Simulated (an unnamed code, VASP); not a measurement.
**Cross-check of SiO2 (Quartz high) between VASP and the unnamed code**

One calculation is typed for both programs; each brings its own data sets. How far apart do they land? Of the first pair: The cell is taken from a series of runs on this material, whose earlier steps may have relaxed, scaled, displaced or heated it; both programs get it as it stands.

Program: the unnamed code. Level of theory: plane waves, with VASP 6.6.1 beside it; PBEsol. Results are calculated unless marked as measured.

### Step 1. Starting point

It takes space group P6_222 (No. 180, hexagonal). The conventional cell has a = 5.080 Å, b = 5.080 Å, c = 5.558 Å, α = 90.00°, β = 90.00°, γ = 120.00°. Nearest to Si lie 4 O at 1.62 Å. Nearest to O lie 2 Si at 1.62 Å. Farther neighbours and most contacts between anions are not listed.

### Step 2. The unnamed code: relaxation of cell and atoms, PBEsol, pair 1

The unnamed code runs on its PAW soft_1 files.

The relaxed volume is the usual yardstick between codes: in a stiff, nearly cubic crystal its relative difference is about their pressure difference at one cell divided by the bulk modulus.

The input, input.yaml:

```yaml
crystal:
  lattice:
    - [5.0802896752, 0.0, 0.0]
    - [-2.5401448376, 4.3996599173, 0.0]
    - [0.0, 0.0, 5.5583647383]
  atoms:
    - { symbol: Si, position: [0.5, 0.5, 0.3333333333] }
    - { symbol: Si, position: [0.0, 0.5, 0.6666666667] }
    - { symbol: Si, position: [0.5, 0.0, 0.0] }
    - { symbol: O, position: [0.2076918091, 0.7923081909, 0.8333333333] }
    - { symbol: O, position: [0.4153836181, 0.2076918091, 0.1666666667] }
    - { symbol: O, position: [0.2076918091, 0.4153836181, 0.5] }
    - { symbol: O, position: [0.7923081909, 0.2076918091, 0.8333333333] }
    - { symbol: O, position: [0.5846163819, 0.7923081909, 0.1666666667] }
    - { symbol: O, position: [0.7923081909, 0.5846163819, 0.5] }
kpoints:
  mp_grid: { grid: [6, 6, 4] }
hamiltonian:
  xc: pbesol
  pseudopotentials: { kind: paw, paw: { folder: soft_1 }, xc_functional: pbe }
scf:
  occupations: { method: gaussian, width: 0.02 }
output:
  forces: true
  stress: true
  eigenvalues: true
  write_density: true
  write_potential: true
  elf: true
  volumetric_format: npy
basis:
  ecutwfc: 600.0
relax:
  adjacent_minimum: "off"
  f_tol: 0.005
  max_steps: 80
  cell: { stress_tol: 0.05 }
```

The run is started by

```bash
> dft run input.yaml --threads 8 --pin off --max-ram 16384MiB --backend cpu --events-out ev --progress --plain --runs-dir out
```

Numbers of over 12 decimals in the logs are rounded to 6 here.

What it wrote:

```text
Engine: dft, aarch64-unknown-linux-gnu
Pseudopotentials: kind: paw
Pseudopotential: Si, paw, valence charge 4, recommended cutoff 420 eV (normal), soft_1/Si.paw
Pseudopotential: O, paw, valence charge 6, recommended cutoff 420 eV (normal), soft_1/O.paw
Functional definition: PBEsol
  exchange = pbesol_x
  correlation = pbesol_c
Crystal: 9 atoms, lattice volume = 124.238 Å³
Basis set: ecut = 600 eV, 4145 PW (Γ), exchange–correlation on 90×90×90 points (8 copies of the dense FFT grid, shifted against one another)
Bands: 33, of which v1, the nominal top of the filled ones, is band 24 counted from 1 (23 counted from 0)
Symmetry: 12 space group operations
Space group: P6222 (ITA 180), of the structure as read, at distance tolerance 5.0e-5 Å
k-points: 21 of 144 (time reversal used)
Non-local potential: Si, projectors of the file, l = 0: 2, l = 1: 2, l = 2: 1
Non-local potential: O, projectors of the file, l = 0: 2, l = 1: 2, l = 2: 1
PAW form: soft (Blöchl's): semilocal exchange-correlation on the pseudo side does not see the compensation charge
PAW frozen core: Si, regenerated for the run's functional, and the local potential with it (the file was generated under x = pbe(κ = 0.804, μ = 0.219515), c = pbe(β = 0.066725))
PAW frozen core: O, regenerated for the run's functional, and the local potential with it (the file was generated under x = pbe(κ = 0.804, μ = 0.219515), c = pbe(β = 0.066725))
PAW one-centre angular grid: Si, 110 points (default); XC on 64 Gauss nodes
PAW one-centre angular grid: O, 110 points (default); XC on 64 Gauss nodes
Initial density: superposition of atomic densities (chi_scale 0.1, normalization cell, long waves kept (reshape's long-wave potential 0.02 eV rms))
Initial wavefunctions: pseudopotential atomic-orbital guess
Functional: x = pbesol(κ = 0.804, μ = 0.123457), c = pbesol(β = 0.046)
SCF iter   1: F=—  HF=-5244.439306 eV  |F-HF|=—  |Δ(HF+E_count)|=         —  Δρ=1.20e-1  dr2=1.63e1  ethr=3.10e-3  ⟨swp⟩=7.3  Hψ=3677  notcnv=0
preconditioner: auto → Resta (q_TF=auto, 2.328 Å⁻¹)  ε∞=2.7  [insulator: Δε(μ)=6.963 eV  Ē_g=17.810 eV  σ=0.020 eV  W_gap=1.00  n_scr=22 (ndim 8)  ℏωp=23.1 eV  f_vac=0.013  D(μ)=0.00/eV (n_scr^D=0)  ε∞_Penn≈2.7]
SCF iter   2: F=—  HF=-5239.935063 eV  |F-HF|=—  |Δ(HF+E_count)|=    4.50e0  Δρ=4.13e-2  dr2=8.90e-1  ethr=3.10e-3  ⟨swp⟩=3.9  Hψ=1789  notcnv=0  defer=48
SCF iter   3: F=—  HF=-5239.834889 eV  |F-HF|=—  |Δ(HF+E_count)|=   1.00e-1  Δρ=2.02e-2  dr2=2.79e-1  ethr=1.85e-3  ⟨swp⟩=2.0  Hψ=786  notcnv=0  defer=48
SCF iter   4: F=—  HF=-5239.832583 eV  |F-HF|=—  |Δ(HF+E_count)|=   2.31e-3  Δρ=1.94e-3  dr2=4.72e-3  ethr=5.81e-4  ⟨swp⟩=3.0  Hψ=1272  notcnv=0  defer=48
SCF iter   5: F=—  HF=-5239.838318 eV  |F-HF|=—  |Δ(HF+E_count)|=   5.74e-3  Δρ=7.91e-4  dr2=6.05e-4  ethr=9.82e-6  ⟨swp⟩=3.0  Hψ=1366  notcnv=0  defer=48
SCF iter   6: F=—  HF=-5239.838564 eV  |F-HF|=—  |Δ(HF+E_count)|=   2.46e-4  Δρ=1.21e-4  dr2=1.91e-5  ethr=1.26e-6  ⟨swp⟩=2.1  Hψ=1169  notcnv=0  defer=48
SCF iter   7: F=—  HF=-5239.838536 eV  |F-HF|=—  |Δ(HF+E_count)|=   2.79e-5  Δρ=2.06e-5  dr2=3.97e-7  ethr=3.98e-8  ⟨swp⟩=2.0  Hψ=1159  notcnv=0  defer=48
SCF iter   8: F=-5239.838536 eV  HF=-5239.838536 eV  |F-HF|=1.28e-8  |Δ(HF+E_count)|=   3.46e-7  Δρ=3.60e-6  dr2=1.51e-8  ethr=2.08e-10  ⟨swp⟩=20.8  Hψ=6584  notcnv=0
SCF 1 converged in 8 iterations: F = -5239.838536 eV  dr2 = 1.51e-8
  greatest PAW one-centre occupation: 0.858 electrons in one spin orbital (limit 2), on the O atom at site 8 (counted from 0), in its partial waves of l = 0
relax step   1: F+E_penalty+E_count = -5239.83853618 eV  Δ(F+E_penalty+E_count) = +0.000e0 eV  max|allowed force component| = 8.249e-5 eV/Å  Δτ_max = 0.0000 Å  P = +0.062 GPa  Ω = 124.238 Å³  (8 SCF iters, dr2 threshold 1.00e-7 eV, accepted)
[...]
relax step   2: F+E_penalty+E_count = -5239.83854035 eV  Δ(F+E_penalty+E_count) = -4.178e-6 eV  max|allowed force component| = 8.780e-4 eV/Å  Δτ_max = 0.0001 Å  P = +0.032 GPa  Ω = 124.261 Å³  energy of the carried Pulay correction = -2.934e-6 eV  (4 SCF iters, dr2 threshold 1.28e-8 eV, accepted)
[...]
relax step   3: F+E_penalty+E_count = -5239.83854269 eV  Δ(F+E_penalty+E_count) = -2.339e-6 eV  max|allowed force component| = 8.790e-4 eV/Å  Δτ_max = 0.0000 Å  P = +0.032 GPa  Ω = 124.261 Å³  stress off target by 3.94e-2 GPa  SCF on the basis re-selected at this cell (its energy is not comparable with the rows above)  (4 SCF iters)
basis re-selected at this cell: Δ(F+E_penalty+E_count) = -2.339e-6 eV, ΔP = +0.000 GPa vs the last step (what re-selecting the basis moved, of the pressure what is left beyond the Pulay correction that the steps carried, after the strain that the cell walked since its last selection, with what the two solves' SCF thresholds leave and, on support functions, any second-order correction that the steps lacked; it is no m [...]
SCF converged after 4 iterations
Free energy (F): -5239.838543 eV
Harris-Foulkes:  -5239.838543 eV  (|F-HF|=1.09e-11)
Internal energy: -5239.838543 eV  (E = F + TS)
E sigma→0 (E₀):  -5239.838543 eV
Fermi energy:    4.426005 eV
--- Per-component energies (eV) ---
  E_band       = -250.903926
  E_kinetic    = 1161.615038
  E_local      = -3152.847249  (includes V_loc(G=0)·N_el)
  E_nonlocal   = 383.273141
  E_hartree    = 1161.049379
  E_xc         = -594.326719
  E_vxc        = -690.803880  (∫ρ·V_xc dr)
  E_paw        = -2442.701710  (= ΣΔE_a)
  E_vpaw       = -274.241160  (= ΣTr[D̂ρ^β])
  E_aug_tail   = 0.001222  (compensation charges beyond the density's cutoff)
  E_ewald      = -1756.208053
  E_core_change = 0.306410  (= ΣΔE_core)
  E_smearing   = -0.000000  (= −TS)
  E_closure    = -0.000000  (closes the sum)
  Σ components = -5239.838543   (vs F -5239.838543, Δ=0.00e0)
--- Forces (eV/Å), atoms counted from 1 ---
  atom   1  Si     0.00000000     0.00000000    -0.00000000
  atom   2  Si     0.00000000    -0.00000000     0.00000000
  atom   3  Si    -0.00000000    -0.00000000     0.00000000
  atom   4  O      0.00076121    -0.00043949     0.00000000
  atom   5  O      0.00076121     0.00043949    -0.00000000
  atom   6  O     -0.00000000     0.00087897     0.00000000
  atom   7  O     -0.00076121     0.00043949    -0.00000000
  atom   8  O     -0.00076121    -0.00043949     0.00000000
  atom   9  O     -0.00000000    -0.00087897    -0.00000000
  max |Σ_I F_I| component: 1.70e-17 eV/Å
--- Stress (GPa, compression-positive) ---
        0.028385       0.000000       0.000000
        0.000000       0.028385       0.000000
        0.000000       0.000000       0.039411
  P = ⅓ Tr σ = 0.0321 GPa (0.321 kbar)
--- Band table (eV; the first three rows and the last of 21) ---
  k-point 0: bands = [... 20 lower, 0.6597, 1.1927, 1.1927, 1.4692, 7.2029, 10.4626, 10.4626, 10.7193, ... 5 higher]
  k-point 1: bands = [... 20 lower, 0.7016, 1.1653, 1.5333, 1.5825, 7.7564, 10.1684, 10.1944, 10.6471, ... 5 higher]
  k-point 2: bands = [... 20 lower, 0.5023, 1.3579, 1.6475, 1.6475, 9.0321, 9.0321, 9.9808, 11.2965, ... 5 higher]
  k-point 20: bands = [... 20 lower, 0.7558, 0.7883, 0.9941, 0.9941, 9.9790, 10.9719, 10.9719, 11.1839, ... 5 higher]
--- Relaxed structure (2 steps of the walk, 2 accepted, 1 SCFs on fresh bases) ---
  F+E_penalty+E_count = -5239.83854269 eV   max|allowed force component| = 8.790e-4 eV/Å   (the final SCF, on the basis selected at the relaxed cell)
  cell:  # Å, volume = 124.2608 Å³
    - [5.080530, 0.0, 0.0]
    - [-2.540265, 4.399868, 0.0]
    - [0.0, 0, 5.558858]
  atoms:
    - { symbol: Si, position: [0.5, 0.500000, 0.333333] }
    - { symbol: Si, position: [-2.7755575615628914e-17, 0.500000, 0.666667] }
    - { symbol: Si, position: [0.5, 0, 0] }
    - { symbol: O, position: [0.207698, 0.792302, 0.833333] }
    - { symbol: O, position: [0.415396, 0.207698, 0.166667] }
    - { symbol: O, position: [0.207698, 0.415396, 0.500000] }
    - { symbol: O, position: [0.792302, 0.207698, 0.833333] }
    - { symbol: O, position: [0.584604, 0.792302, 0.166667] }
    - { symbol: O, position: [0.792302, 0.584604, 0.500000] }
```

Wall time 5.9 s (8 threads of Arm Neoverse V2, shared host); peak memory 0.66 GiB.

### Step 3. VASP: relaxation of cell and atoms, PBEsol, pair 1

The same cell, functional, mesh and smearing now go to VASP, with its own data sets.

Lines of VASP's logs that name or quote its potential files are left out.

The input, INCAR:

```
SYSTEM = SiO2
PREC = Accurate
ENCUT = 600
EDIFF = 1E-07
NELM = 120
ISMEAR = 0
SIGMA = 0.02
LREAL = .FALSE.
ALGO = Normal
GGA = PS
NBANDS = 33
LORBIT = 11
LWAVE = .FALSE.
LCHARG = .FALSE.
ISIF = 3
IBRION = 2
NSW = 80
EDIFFG = -0.005
LASPH = .TRUE.
GGA_COMPAT = .FALSE.
NELMIN = 4
EFERMI = MIDGAP
KPAR = 2
```

The input, POSCAR:

```
SiO2
1.0
    5.0802900000      0.0000000000      0.0000000000
   -2.5401450000      4.3996600000      0.0000000000
    0.0000000000      0.0000000000      5.5583650000
Si O
3 6
Direct
    0.4999999016      0.5000000000      0.3333332734
    0.0000000984      0.5000000000      0.6666665467
    0.5000000000      0.0000000000      0.0000000000
    0.2076918618      0.7923082693      0.8333333633
    0.4153835925      0.2076917307      0.1666666367
    0.2076918444      0.4153836887      0.4999999100
    0.7923081382      0.2076917307      0.8333333633
    0.5846164075      0.7923082693      0.1666666367
    0.7923081556      0.5846163113      0.4999999100
```

The input, KPOINTS:

```
Automatic mesh
0
Gamma
6 6 4
0 0 0
```

Potentials, in the order of the species: Si and O (PBE family, release 64).

The run is started by

```bash
> mpirun -np 2 vasp_std
```

What it wrote:

```text
[banner, memory and clock lines left out]
running    2 mpi-ranks, on    1 nodes
 distrk:  each k-point on    1 cores,    2 groups
 distr:  one band on    1 cores,    1 groups

 POSCAR found type information on POSCAR SiO
 POSCAR found :  2 types and       9 ions
|                                                                             |
|               ----> ADVICE to this user running VASP <----                  |
|                                                                             |
|     You enforced a specific xc type in the INCAR file but a different       |
|     [... a line on the potential file left out ...]
|     I HOPE YOU KNOW WHAT YOU ARE DOING!                                     |
|                                                                             |

 LDA part: xc-table for (Slater+PW92), standard interpolation
 POSCAR, INCAR and KPOINTS ok, starting setup
 FFT: planning ... GRIDC
 FFT: planning ... GRID_SOFT
 FFT: planning ... GRID
 WAVECAR not read
 entering main loop
       N       E                     dE             d eps       ncg     rms          rms(c)
DAV:   1     0.308272238149E+03    0.30827E+03   -0.26837E+04  1386   0.149E+03
DAV:   2    -0.612376527624E+02   -0.36951E+03   -0.35701E+03  1843   0.319E+02
DAV:   3    -0.827324268416E+02   -0.21495E+02   -0.21410E+02  1755   0.822E+01
DAV:   4    -0.829873205868E+02   -0.25489E+00   -0.25464E+00  1740   0.992E+00
DAV:   5    -0.829912777564E+02   -0.39572E-02   -0.39551E-02  1732   0.122E+00    0.249E+01
DAV:   6    -0.740875363734E+02    0.89037E+01   -0.33594E+01  1633   0.308E+01    0.122E+01
DAV:   7    -0.740078358415E+02    0.79701E-01   -0.87127E-01  1660   0.464E+00    0.446E+00
DAV:   8    -0.739735808510E+02    0.34255E-01   -0.44377E-02  1708   0.160E+00    0.157E+00
DAV:   9    -0.739792603029E+02   -0.56795E-02   -0.20177E-02  1604   0.103E+00    0.350E-01
DAV:  10    -0.739819497908E+02   -0.26895E-02   -0.47557E-03  1668   0.344E-01    0.105E-01
DAV:  11    -0.739818990648E+02    0.50726E-04   -0.13631E-03  1724   0.212E-01    0.291E-02
DAV:  12    -0.739819077802E+02   -0.87153E-05   -0.42463E-05  1716   0.381E-02    0.219E-02
DAV:  13    -0.739819116943E+02   -0.39142E-05   -0.24893E-05  1692   0.259E-02    0.385E-03
DAV:  14    -0.739819120400E+02   -0.34566E-06   -0.85317E-07  1740   0.539E-03    0.771E-04
DAV:  15    -0.739819120300E+02    0.99517E-08   -0.73450E-08  1212   0.153E-03
   1 F= -.73981912E+02 E0= -.73981912E+02  d E =-.739819E+02
[...]
2 F= -.73981863E+02 E0= -.73981863E+02  d E =0.493598E-04
[...]
3 F= -.73982090E+02 E0= -.73982090E+02  d E =-.177691E-03
[...]
4 F= -.73982143E+02 E0= -.73982143E+02  d E =-.531776E-04
 trial-energy change:   -0.000053  1 .order   -0.000053   -0.000065   -0.000041
 step:   2.3927(harm=  2.3927)  dis= 0.00175  next Energy=   -73.982177 (dE=-0.875E-04)
 bond charge predicted
       N       E                     dE             d eps       ncg     rms          rms(c)
DAV:   1    -0.739821819649E+02   -0.38999E-04   -0.43026E-02  1397   0.130E+00    0.620E-02
DAV:   2    -0.739821935468E+02   -0.11582E-04   -0.88282E-04  1739   0.175E-01    0.251E-02
DAV:   3    -0.739821808050E+02    0.12742E-04   -0.21640E-05  1674   0.317E-02    0.118E-02
DAV:   4    -0.739821774472E+02    0.33578E-05   -0.91414E-06  1724   0.204E-02    0.256E-03
DAV:   5    -0.739821773594E+02    0.87822E-07   -0.13066E-06  1688   0.696E-03    0.171E-03
DAV:   6    -0.739821773105E+02    0.48849E-07   -0.22463E-08  1001   0.102E-03
   5 F= -.73982177E+02 E0= -.73982177E+02  d E =-.875890E-04
 curvature:  -1.30 expect dE=-0.217E-06 dE for cont linesearch -0.283E-10
 trial: gam= 0.01032 g(F)=  0.320E-08 g(S)=  0.164E-06 ort =-0.416E-07 (trialstep = 0.119E+01)
 search vector abs. value=  0.175E-06
 reached required accuracy - stopping structural energy minimisation
```

OUTCAR, selected parts (step 3):

```text
ion  position               nearest neighbor table
   1  0.500  0.500  0.333-   6 1.62   8 1.62   9 1.62   5 1.62   2 3.14   3 3.14   3 3.14   2 3.14

  LATTYP: Found a hexagonal cell.
 ALAT       =     5.0802900000
 C/A-ratio  =     1.0941038799

 Subroutine GETGRP returns: Found 12 space group operations
 (whereof  4 operations were pure point group operations)

The static configuration has the point symmetry D_2 .
 The point group associated with its full space group is D_6 .

 Found     21 irreducible k-points:

   k-points           NKPTS =     21   k-points in BZ     NKDIM =     21   number of bands    NBANDS=     33

   dimension x,y,z NGX =    42 NGY =   42 NGZ =   48
   dimension x,y,z NGXF=    84 NGYF=   84 NGZF=   96

   ENCUT  =  600.0 eV  44.10 Ry    6.64 a.u.  10.15 10.15 11.10*2*pi/ulx,y,z

   NELECT =      48.0000    total number of electrons

 k-points in reciprocal lattice and weights: Automatic mesh
   0.00000000  0.00000000  0.00000000       0.007
   0.16666667  0.00000000  0.00000000       0.042
   0.33333333 -0.00000000  0.00000000       0.042
   0.50000000  0.00000000  0.00000000       0.021
   0.16666667  0.16666667  0.00000000       0.042
   0.33333333  0.16666667  0.00000000       0.083
   0.33333333  0.33333333  0.00000000       0.014
   0.00000000  0.00000000  0.25000000       0.014
   0.16666667  0.00000000  0.25000000       0.083
[...]
0.33333333  0.16666667  0.50000000       0.083
   0.33333333  0.33333333  0.50000000       0.014

 average (electrostatic) potential at core
       1 -87.0236       2 -87.0235       3 -87.0236       4 -73.0922       5 -73.0923
       6 -73.0923       7 -73.0922       8 -73.0923       9 -73.0922

 E-fermi :   3.1229

 k-point     1 :       0.0000    0.0000    0.0000
  band No.  band energies     occupation
    ...
     20      -0.6335      2.00000
     21      -0.6334      2.00000
     22      -0.1074      2.00000
     23      -0.1074      2.00000
     24       0.1689      2.00000
     25       5.8940      0.00000
     26       9.1389      0.00000
     27       9.1389      0.00000
     28       9.3926      0.00000
     29       9.3926      0.00000
    ...

 k-point     2 :       0.1667    0.0000    0.0000
  band No.  band energies     occupation
    ...
     20      -0.7388      2.00000
     21      -0.6903      2.00000
     22      -0.0619      2.00000
     23      -0.0339      2.00000
     24       0.0843      2.00000
     25       6.2793      0.00000
     26       9.0447      0.00000
     27       9.2191      0.00000
     28       9.4935      0.00000
     29       9.6440      0.00000
    ...

 k-point     3 :       0.3333   -0.0000    0.0000
  band No.  band energies     occupation
    ...
     20      -0.8377      2.00000
     21      -0.6850      2.00000
     22      -0.4786      2.00000
     23       0.0176      2.00000
     24       0.2710      2.00000
     25       7.1972      0.00000
     26       8.9659      0.00000
     27       9.5654      0.00000
     28       9.7138      0.00000
     29      10.0728      0.00000
    ...

  Total        0.0038002      0.0038002     -0.0013339     -0.0000000     -0.0000000      0.0000000
  in kB        0.0489028      0.0489028     -0.0171650     -0.0000000     -0.0000000      0.0000000
  external PRESSURE =       0.0268802 kB  Pullay stress =       0.0000000 kB

  energy-cutoff  :      600.00
  volume of cell :      124.50
      direct lattice vectors                 reciprocal lattice vectors
     5.082535759  0.000000000  0.000000000     0.196752182  0.113594930 -0.000000000
    -2.541267879  4.401604884  0.000000000    -0.000000000  0.227189861 -0.000000000
     0.000000000  0.000000000  5.565332264    -0.000000000 -0.000000000  0.179683791

 POSITION                                       TOTAL-FORCE (eV/Angst)
 -----------------------------------------------------------------------------------
      1.27063      2.20080      1.85511        -0.000000     -0.000000      0.000000
     -1.27063      2.20080      3.71022        -0.000000     -0.000000     -0.000000
      2.54127      0.00000      5.56533         0.000000     -0.000000      0.000000
     -0.95628      3.48651      4.63778         0.000091     -0.000053     -0.000000
      1.58499      0.91509      0.92756         0.000091      0.000053     -0.000000
      0.00000      1.83019      2.78267         0.000000      0.000105      0.000000
      3.49755      0.91509      4.63778        -0.000091      0.000053      0.000000
      0.95628      3.48651      0.92756        -0.000091     -0.000053     -0.000000
      2.54127      2.57142      2.78267         0.000000     -0.000105      0.000000
 -----------------------------------------------------------------------------------
    total drift:                               -0.001779      0.000642      0.001044

  FREE ENERGIE OF THE ION-ELECTRON SYSTEM (eV)
  ---------------------------------------------------
  free  energy   TOTEN  =       -73.9821773105 eV

  energy  without entropy=      -73.9821773105  energy(sigma->0) =      -73.98217731

 reached required accuracy - stopping structural energy minimisation

 total charge
# of ion       s       p       d       tot
------------------------------------------
    1        0.641   1.000   0.000   1.641
    2        0.641   1.000   0.000   1.641
    3        0.641   1.000   0.000   1.641
    4        1.538   3.692   0.000   5.230
    5        1.538   3.692   0.000   5.230
    6        1.538   3.692   0.000   5.230
    7        1.538   3.692   0.000   5.230
    8        1.538   3.692   0.000   5.230
    9        1.538   3.692   0.000   5.230
--------------------------------------------------
tot         11.152  25.150   0.000  36.303

[... 3 further parts left out ...]
```

### Step 4. Comparison

Known differences besides the potentials themselves: the unnamed code makes its cores anew for this functional, VASP keeps those of its PBE data sets; the unnamed code adds a Pulay correction to the stress that steers its cell, VASP none. Total energies have different zeros and are not compared.

Compared:

```csv
quantity,unnamed code,VASP,difference
volume (Å³),124.26,124.50,-0.20 %
"edge a after relaxation, in the typed setting (Å)",5.080,5.082,-0.04 %
"edge c after relaxation, in the typed setting (Å)",5.559,5.565,-0.11 %
```

(Continued in part 2 of 2.)

[Lines on the potential files, build, host, timing and source positions are cut from VASP's logs without a mark.]

[Logs are printed without paths, hosts, clocks, repeated set-up lines and the standing remarks that a program may print on its own settings, such as how far it seeks lower states.]

[Hosts, paths, dates, database ids (printed as entryN), source tags and the programs' standing remarks are cut or masked in the printed files.]

[VASP runs that did not converge can be left out without a line of their own.]
